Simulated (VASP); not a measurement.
# ScPt (Pm-3m) in VASP: single point with PBEsol

Aim: the single point of ScPt with PBEsol.

Program: VASP 6.6.1. These are calculated values, not measurements. Logs are shortened: lines on timing, memory, paths and dates and some standing lists are left out, and cuts for length are marked.

### 1 The cell of the first run

The structure is cubic, space group Pm-3m (No. 221). Conventional cell: a = 3.261 Å, b = 3.261 Å, c = 3.261 Å, α = 90.00°, β = 90.00°, γ = 90.00°. Sc (site symmetry m-3m) has 8 Pt at 2.82 Å and 6 Sc at 3.26 Å within 3.7 Å. Pt (site symmetry m-3m) has 8 Sc at 2.82 Å and 6 Pt at 3.26 Å within 3.7 Å.

### 2 Single point, PBEsol

File INCAR:

```
SYSTEM = ScPt
ALGO     = Normal         ! electronic algorithm
EDIFF    = 1E-6           ! SCF threshold, eV
ENCUT    = 500            ! plane-wave cutoff, eV
GGA      = PS             ! functional
GGA_COMPAT= .FALSE.      
ISIF     = 2              ! what is computed and relaxed
ISMEAR   = 0              ! smearing method
LASPH    = .TRUE.         ! aspherical terms in the spheres
LCHARG   = .FALSE.        ! write CHGCAR
LREAL    = .FALSE.        ! projectors in reciprocal space
LWAVE    = .FALSE.        ! write WAVECAR
NBANDS   = 18             ! bands
NELM     = 120            ! most SCF steps
PREC     = Accurate       ! precision mode
SIGMA    = 0.1            ! smearing width, eV
```

File KPOINTS:

```
k-points
0
G
  20 20 20
  0 0 0
```

File POSCAR:

```
ScPt
1.0
    3.2610161793      0.0000000000      0.0000000000
    0.0000000000      3.2610161793      0.0000000000
    0.0000000000      0.0000000000      3.2610161793
Sc Pt
1 1
Direct
    0.5000000000      0.5000000000      0.5000000000
    0.0000000000      0.0000000000      0.0000000000
```

Potentials or basis: VASP PAW PBE potentials, release 64 (Sc_sv, Pt).

The run is started by

```
cat potpaw_PBE.64/Sc_sv/POTCAR potpaw_PBE.64/Pt/POTCAR > POTCAR
mpirun -np 1 vasp_std > vasp.out
```

OUTCAR:

```text
SYSTEM = ScPt
   EDIFF = 1E-6
   ENCUT = 500
   GGA = PS
   ISIF = 2
   ISMEAR = 0
   LASPH = .TRUE.
   LREAL = .FALSE.
   NELM = 120
   PREC = Accurate

 ion  position               nearest neighbor table
   1  0.500  0.500  0.500-   2 2.82   2 2.82   2 2.82   2 2.82   2 2.82   2 2.82   2 2.82   2 2.82

   2  0.000  0.000  0.000-   1 2.82   1 2.82   1 2.82   1 2.82   1 2.82   1 2.82   1 2.82   1 2.82

  LATTYP: Found a simple cubic cell.
 ALAT       =     3.2610161793

  Lattice vectors:

 A1 = (   3.2610161793,   0.0000000000,   0.0000000000)
 A2 = (   0.0000000000,   3.2610161793,   0.0000000000)
 A3 = (   0.0000000000,   0.0000000000,   3.2610161793)

Analysis of symmetry for initial positions (statically):
=====================================================================
 Subroutine PRICEL returns:
 Original cell was already a primitive cell.

 Routine SETGRP: Setting up the symmetry group for a
 simple cubic supercell.

 Subroutine GETGRP returns: Found 48 space group operations
 (whereof 48 operations were pure point group operations)
 out of a pool of 48 trial point group operations.

The static configuration has the point symmetry O_h .

Analysis of symmetry for dynamics (positions and initial velocities):
=====================================================================
 Subroutine PRICEL returns:
 Original cell was already a primitive cell.

 Routine SETGRP: Setting up the symmetry group for a
 simple cubic supercell.

 Subroutine GETGRP returns: Found 48 space group operations
 (whereof 48 operations were pure point group operations)
 out of a pool of 48 trial point group operations.

The dynamic configuration has the point symmetry O_h .

 Subroutine INISYM returns: Found 48 space group operations
 (whereof 48 operations are pure point group operations),
 and found     1 'primitive' translations

----------------------------------------------------------------------------------------

                                     Primitive cell

  volume of cell :      34.6784

  direct lattice vectors                    reciprocal lattice vectors
     3.261016179  0.000000000  0.000000000     0.306652879  0.000000000  0.000000000
     0.000000000  3.261016179  0.000000000     0.000000000  0.306652879  0.000000000
     0.000000000  0.000000000  3.261016179     0.000000000  0.000000000  0.306652879

  length of vectors
     3.261016179  3.261016179  3.261016179     0.306652879  0.306652879  0.306652879

  position of ions in fractional coordinates (direct lattice)
     0.500000000  0.500000000  0.500000000
     0.000000000  0.000000000  0.000000000

  ion indices of the primitive-cell ions
   primitive index   ion index
                 1           1
                 2           2

----------------------------------------------------------------------------------------

 KPOINTS: k-points

Automatic generation of k-mesh.
 Grid dimensions read from file:
 generate k-points for:   20   20   20

 Generating k-lattice:

  Cartesian coordinates                     Fractional coordinates (reciprocal lattice)
     0.015332644  0.000000000  0.000000000     0.050000000  0.000000000  0.000000000
     0.000000000  0.015332644  0.000000000     0.000000000  0.050000000  0.000000000
     0.000000000  0.000000000  0.015332644     0.000000000  0.000000000  0.050000000

  Length of vectors
     0.015332644  0.015332644  0.015332644

  Shift w.r.t. Gamma in fractional coordinates (k-lattice)
     0.000000000  0.000000000  0.000000000

 Subroutine IBZKPT returns following result:
 ===========================================

 Found    286 irreducible k-points:

 Following reciprocal coordinates:
            Coordinates               Weight
  0.000000  0.000000  0.000000      1.000000
  0.050000  0.000000  0.000000      6.000000
  0.100000  0.000000  0.000000      6.000000
  0.150000  0.000000  0.000000      6.000000
  0.200000  0.000000  0.000000      6.000000
  0.250000  0.000000  0.000000      6.000000
[... 16 lines left out ...]
  0.150000  0.100000  0.000000     24.000000
  0.200000  0.100000  0.000000     24.000000
 [... further k-points ...]
   k-points           NKPTS =    286   k-points in BZ     NKDIM =    286   number of bands    NBANDS=     18
   number of dos      NEDOS =    301   number of ions     NIONS =      2
   total plane-waves  NPLWV =  13824
   dimension x,y,z NGX =    24 NGY =   24 NGZ =   24
   dimension x,y,z NGXF=    48 NGYF=   48 NGZF=   48
   ions per type =               1   1
   NGX,Y,Z   is equivalent  to a cutoff of  12.24, 12.24, 12.24 a.u.
   NGXF,Y,Z  is equivalent  to a cutoff of  24.47, 24.47, 24.47 a.u.
 SYSTEM =  ScPt
   PREC   = accura    normal or accurate (medium, high low for compatibility)
   ISTART =      0    job   : 0-new  1-cont  2-samecut
   ICHARG =      2    charge: 1-file 2-atom 10-const
   ISPIN  =      1    spin polarized calculation?
   LNONCOLLINEAR =      F non collinear calculations
   LSORBIT =      F    spin-orbit coupling
   LASPH  =      T    aspherical Exc in radial PAW
   ENCUT  =  500.0 eV  36.75 Ry    6.06 a.u.   5.95  5.95  5.95*2*pi/ulx,y,z
   NELM   =    120;   NELMIN=  2; NELMDL= -5     # of ELM steps
   EDIFF  = 0.1E-05   stopping-criterion for ELM
   LREAL  =      F    real-space projection
   EDIFFG = 0.1E-04   stopping-criterion for IOM
   NSW    =      0    number of steps for IOM
   IBRION =     -1    ionic relax: 0-MD 1-quasi-New 2-CG
   NFREE  =      0    steps in history (QN), initial steepest desc. (CG)
   ISIF   =      2    stress and relaxation
   ISYM   =      2    0-nonsym 1-usesym 2-fastsym
   POTIM  = 0.5000    time-step for ionic-motion
   TEBEG  =    0.0;   TEEND  =   0.0 temperature during run
   PSTRESS=    0.0 pullay stress
   NELECT =      21.0000    total number of electrons
   NUPDOWN=      -1.0000    fix difference up-down
   EMIN   =  10.00;   EMAX   =-10.00  energy-range for DOS
   EFERMI =   0.00;   METHOD = LEGACY
   ISMEAR =     0;   SIGMA  =   0.10  broadening in eV -4-tet -1-fermi 0-gaus
   EFERMI_NEDOS =   21; number of points for ismear=-14 and -15
   IALGO  =     38    algorithm
   IMIX   =      4    mixing-type and parameters
     AMIX     =   0.40;   BMIX     =  1.00
     AMIX_MAG =   1.60;   BMIX_MAG =  1.00
  volume/ion in A,a.u.               =      17.34       117.01
  Fermi-wavevector in a.u.,A,eV,Ry     =   1.385038  2.617342 26.100462  1.918330
  Thomas-Fermi vector in A             =   2.509486
   LORBIT       =      0    0 simple, 1 ext, 2 COOP (PROOUT), +10 PAW based schemes
   GGA     = PS    functional components
   LHFCALC =     F    Hartree Fock is set to
   AEXX    =    0.0000 exact exchange contribution
   IVDW    =     0    specifies the selected vdW correction
   LEPSILON=     F    determine dielectric tensor
   LRPA    =     F    only Hartree local field effects (RPA)
 non-spin polarized calculation
 Gauss-broadening in eV      SIGMA  =   0.10
  energy-cutoff  :      500.00
  volume of cell :       34.68
 maximum number of plane-waves:       912
 NGX is ok and might be reduce to    24
   NGX = 11   NGY = 11   NGZ = 11

 number of electron      20.9999993 magnetization

 Free energy of the ion-electron system (eV)
  ---------------------------------------------------
  ext. energy  EPLUGINS =         0.00000000
  ---------------------------------------------------
  free energy    TOTEN  =       -15.97618040 eV

  energy without entropy =      -15.97045351  energy(sigma->0) =      -15.97331696

 E-fermi :   7.9968     XC(G=0): -12.1574

 val. band max:        7.9859139548   @ k =   0.5000   0.0500   0.0500
 cond. band min:       8.0024307174   @ k =   0.4000   0.2000   0.1500
 fundamental gap:      0.0165167625
 Fermi energy:         7.9967939010

 k-point     1 :       0.0000    0.0000    0.0000
  band No.  band energies     occupation
      1     -41.5794      2.00000
      2     -20.1993      2.00000
      3     -20.1993      2.00000
      4     -20.1993      2.00000
      5      -0.1955      2.00000
      6       2.7053      2.00000
[... 10 lines left out ...]
     17      15.3154      0.00000
     18      15.3154      0.00000

 k-point     2 :       0.0500    0.0000    0.0000
  band No.  band energies     occupation
      1     -41.5788      2.00000
      2     -20.2056      2.00000
      3     -20.1990      2.00000
      4     -20.1990      2.00000
      5      -0.1489      2.00000
      6       2.7221      2.00000
[... 10 lines left out ...]
     17      15.4786      0.00000
     18      15.4786      0.00000

 k-point     3 :       0.1000    0.0000    0.0000
  band No.  band energies     occupation
      1     -41.5771      2.00000
      2     -20.2239      2.00000
      3     -20.1981      2.00000
      4     -20.1981      2.00000
      5      -0.0105      2.00000
      6       2.7719      2.00000
[... 10 lines left out ...]
     17      15.9206      0.00000
     18      15.9206      0.00000

 k-point     4 :       0.1500    0.0000    0.0000
  band No.  band energies     occupation
      1     -41.5745      2.00000
      2     -20.2524      2.00000
      3     -20.1967      2.00000
      4     -20.1967      2.00000
      5       0.2143      2.00000
      6       2.8521      2.00000
[... 375 lines left out ...]
      4     -20.1967      2.00000
      5       0.1696      2.00000
      6       2.8579      2.00000
[... 10 lines left out ...]
     17      15.2897      0.00000
     18      16.3865      0.00000

 k-point    23 :       0.1500    0.1000    0.0000
  band No.  band energies     occupation
      1     -41.5723      2.00000
      2     -20.2510      2.00000
      3     -20.2199      2.00000
      4     -20.1952      2.00000
      5       0.3879      2.00000
      6       2.9392      2.00000
[... 10 lines left out ...]
     17      15.7641      0.00000
     18      16.9132      0.00000

 k-point    24 :       0.2000    0.1000    0.0000
  band No.  band energies     occupation
      1     -41.5690      2.00000
      2     -20.2859      2.00000
      3     -20.2178      2.00000
      4     -20.1933      2.00000
      5       0.6796      2.00000
      6       3.0405      2.00000
[... 10 lines left out ...]
     17      16.4392      0.00000
     18      17.5770      0.00000

 [... further k-points ...]
[... 5 lines left out ...]
  --------------------------------------------------------------------------------------
  -------------------------------------------------------------------------------------
  Total        0.0048559      0.0048559      0.0048559     -0.0000000      0.0000000      0.0000000
  in kB        0.2243498      0.2243498      0.2243498     -0.0000000      0.0000000      0.0000000
  external PRESSURE =       0.2243498 kB  Pullay stress =       0.0000000 kB

 VOLUME and BASIS-vectors are now :
 -----------------------------------------------------------------------------
  energy-cutoff  :      500.00
  volume of cell :       34.68
      direct lattice vectors                 reciprocal lattice vectors
     3.261016179  0.000000000  0.000000000     0.306652879  0.000000000  0.000000000
     0.000000000  3.261016179  0.000000000     0.000000000  0.306652879  0.000000000
     0.000000000  0.000000000  3.261016179     0.000000000  0.000000000  0.306652879

 POSITION                                       TOTAL-FORCE (eV/Angst)
 -----------------------------------------------------------------------------------
      1.63051      1.63051      1.63051         0.000000      0.000000      0.000000
      0.00000      0.00000      0.00000         0.000000      0.000000      0.000000
 -----------------------------------------------------------------------------------
    total drift:                                0.000000      0.000000     -0.000000

  FREE ENERGIE OF THE ION-ELECTRON SYSTEM (eV)
  ---------------------------------------------------
  free  energy   TOTEN  =       -15.9761804009 eV

  energy  without entropy=      -15.9704535116  energy(sigma->0) =      -15.97331696
```

Run time: 67 s. Hardware: 1 thread of Intel Xeon (Emerald Rapids), shared host; peak memory 0.29 GiB.

What came out:

```yaml
Free_energy: -15.9762 eV
Pressure: 0.0 GPa
Band_gap_on_the_k_mesh: zero (an odd number of electrons rules out a gap without spin polarisation)
```

Caveat: the PAW data sets were made with another functional, which shifts forces and pressure a little; spin-orbit coupling is left out, which moves the levels of the heavy elements.
